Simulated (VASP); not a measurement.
A run of VASP 6.6.1 is set up as follows.

File INCAR:

```
SYSTEM = Nb4Ir3
  ALGO = Normal
  DIPOL = 0.5 0.5 0.500
  EDIFF = 1E-7
  EFIELD = -0.3
  ENCUT = 520
  GGA = PE
  IDIPOL = 3
  ISIF = 2
  ISMEAR = -1
  LASPH = .True.
  LCHARG = .False.
  LDIPOL = .True.
  LREAL = .False.
  LVACPOTAV = .True.
  LVHAR = .True.
  LWAVE = .False.
  NELM = 80
  PREC = Accurate
  SIGMA = 0.05
```

KPOINTS

```
k-points
0
Gamma
  9 9 1
  0 0 0
```

The input POSCAR:

```
Nb4Ir3
1.0
    2.8480000000      0.0000000000      0.0000000000
    0.0000000000      2.8480000000      0.0000000000
    0.0000000000      0.0000000000     26.5890000000
Nb Ir
4 3
Direct
    0.5000000000      0.5000000000      0.2820715333
    0.5000000000      0.5000000000      0.4273571778
    0.5000000000      0.5000000000      0.5726428222
    0.5000000000      0.5000000000      0.7179284667
    0.0000000000      0.0000000000      0.3547143556
    0.0000000000      0.0000000000      0.5000000000
    0.0000000000      0.0000000000      0.6452856444
```

Potentials or basis: VASP PAW PBE potentials, release 64 (Nb_sv, Ir).

Run with:

```sh
$ cat potpaw_PBE.64/Nb_sv/POTCAR potpaw_PBE.64/Ir/POTCAR > POTCAR
$ mpirun -np 1 vasp_std > vasp.out
```

(1) Estimate the band gap on the k mesh.

(2) Predict the largest force.

## Answers

(1) none (metal or under the smearing width).

(2) 0.640 eV/Å.

Time and hardware: the VASP run behind this needed 7.7 min on one MPI rank of Intel Xeon 6975P-C (Granite Rapids). The host was shared with other jobs, which can slow a run.
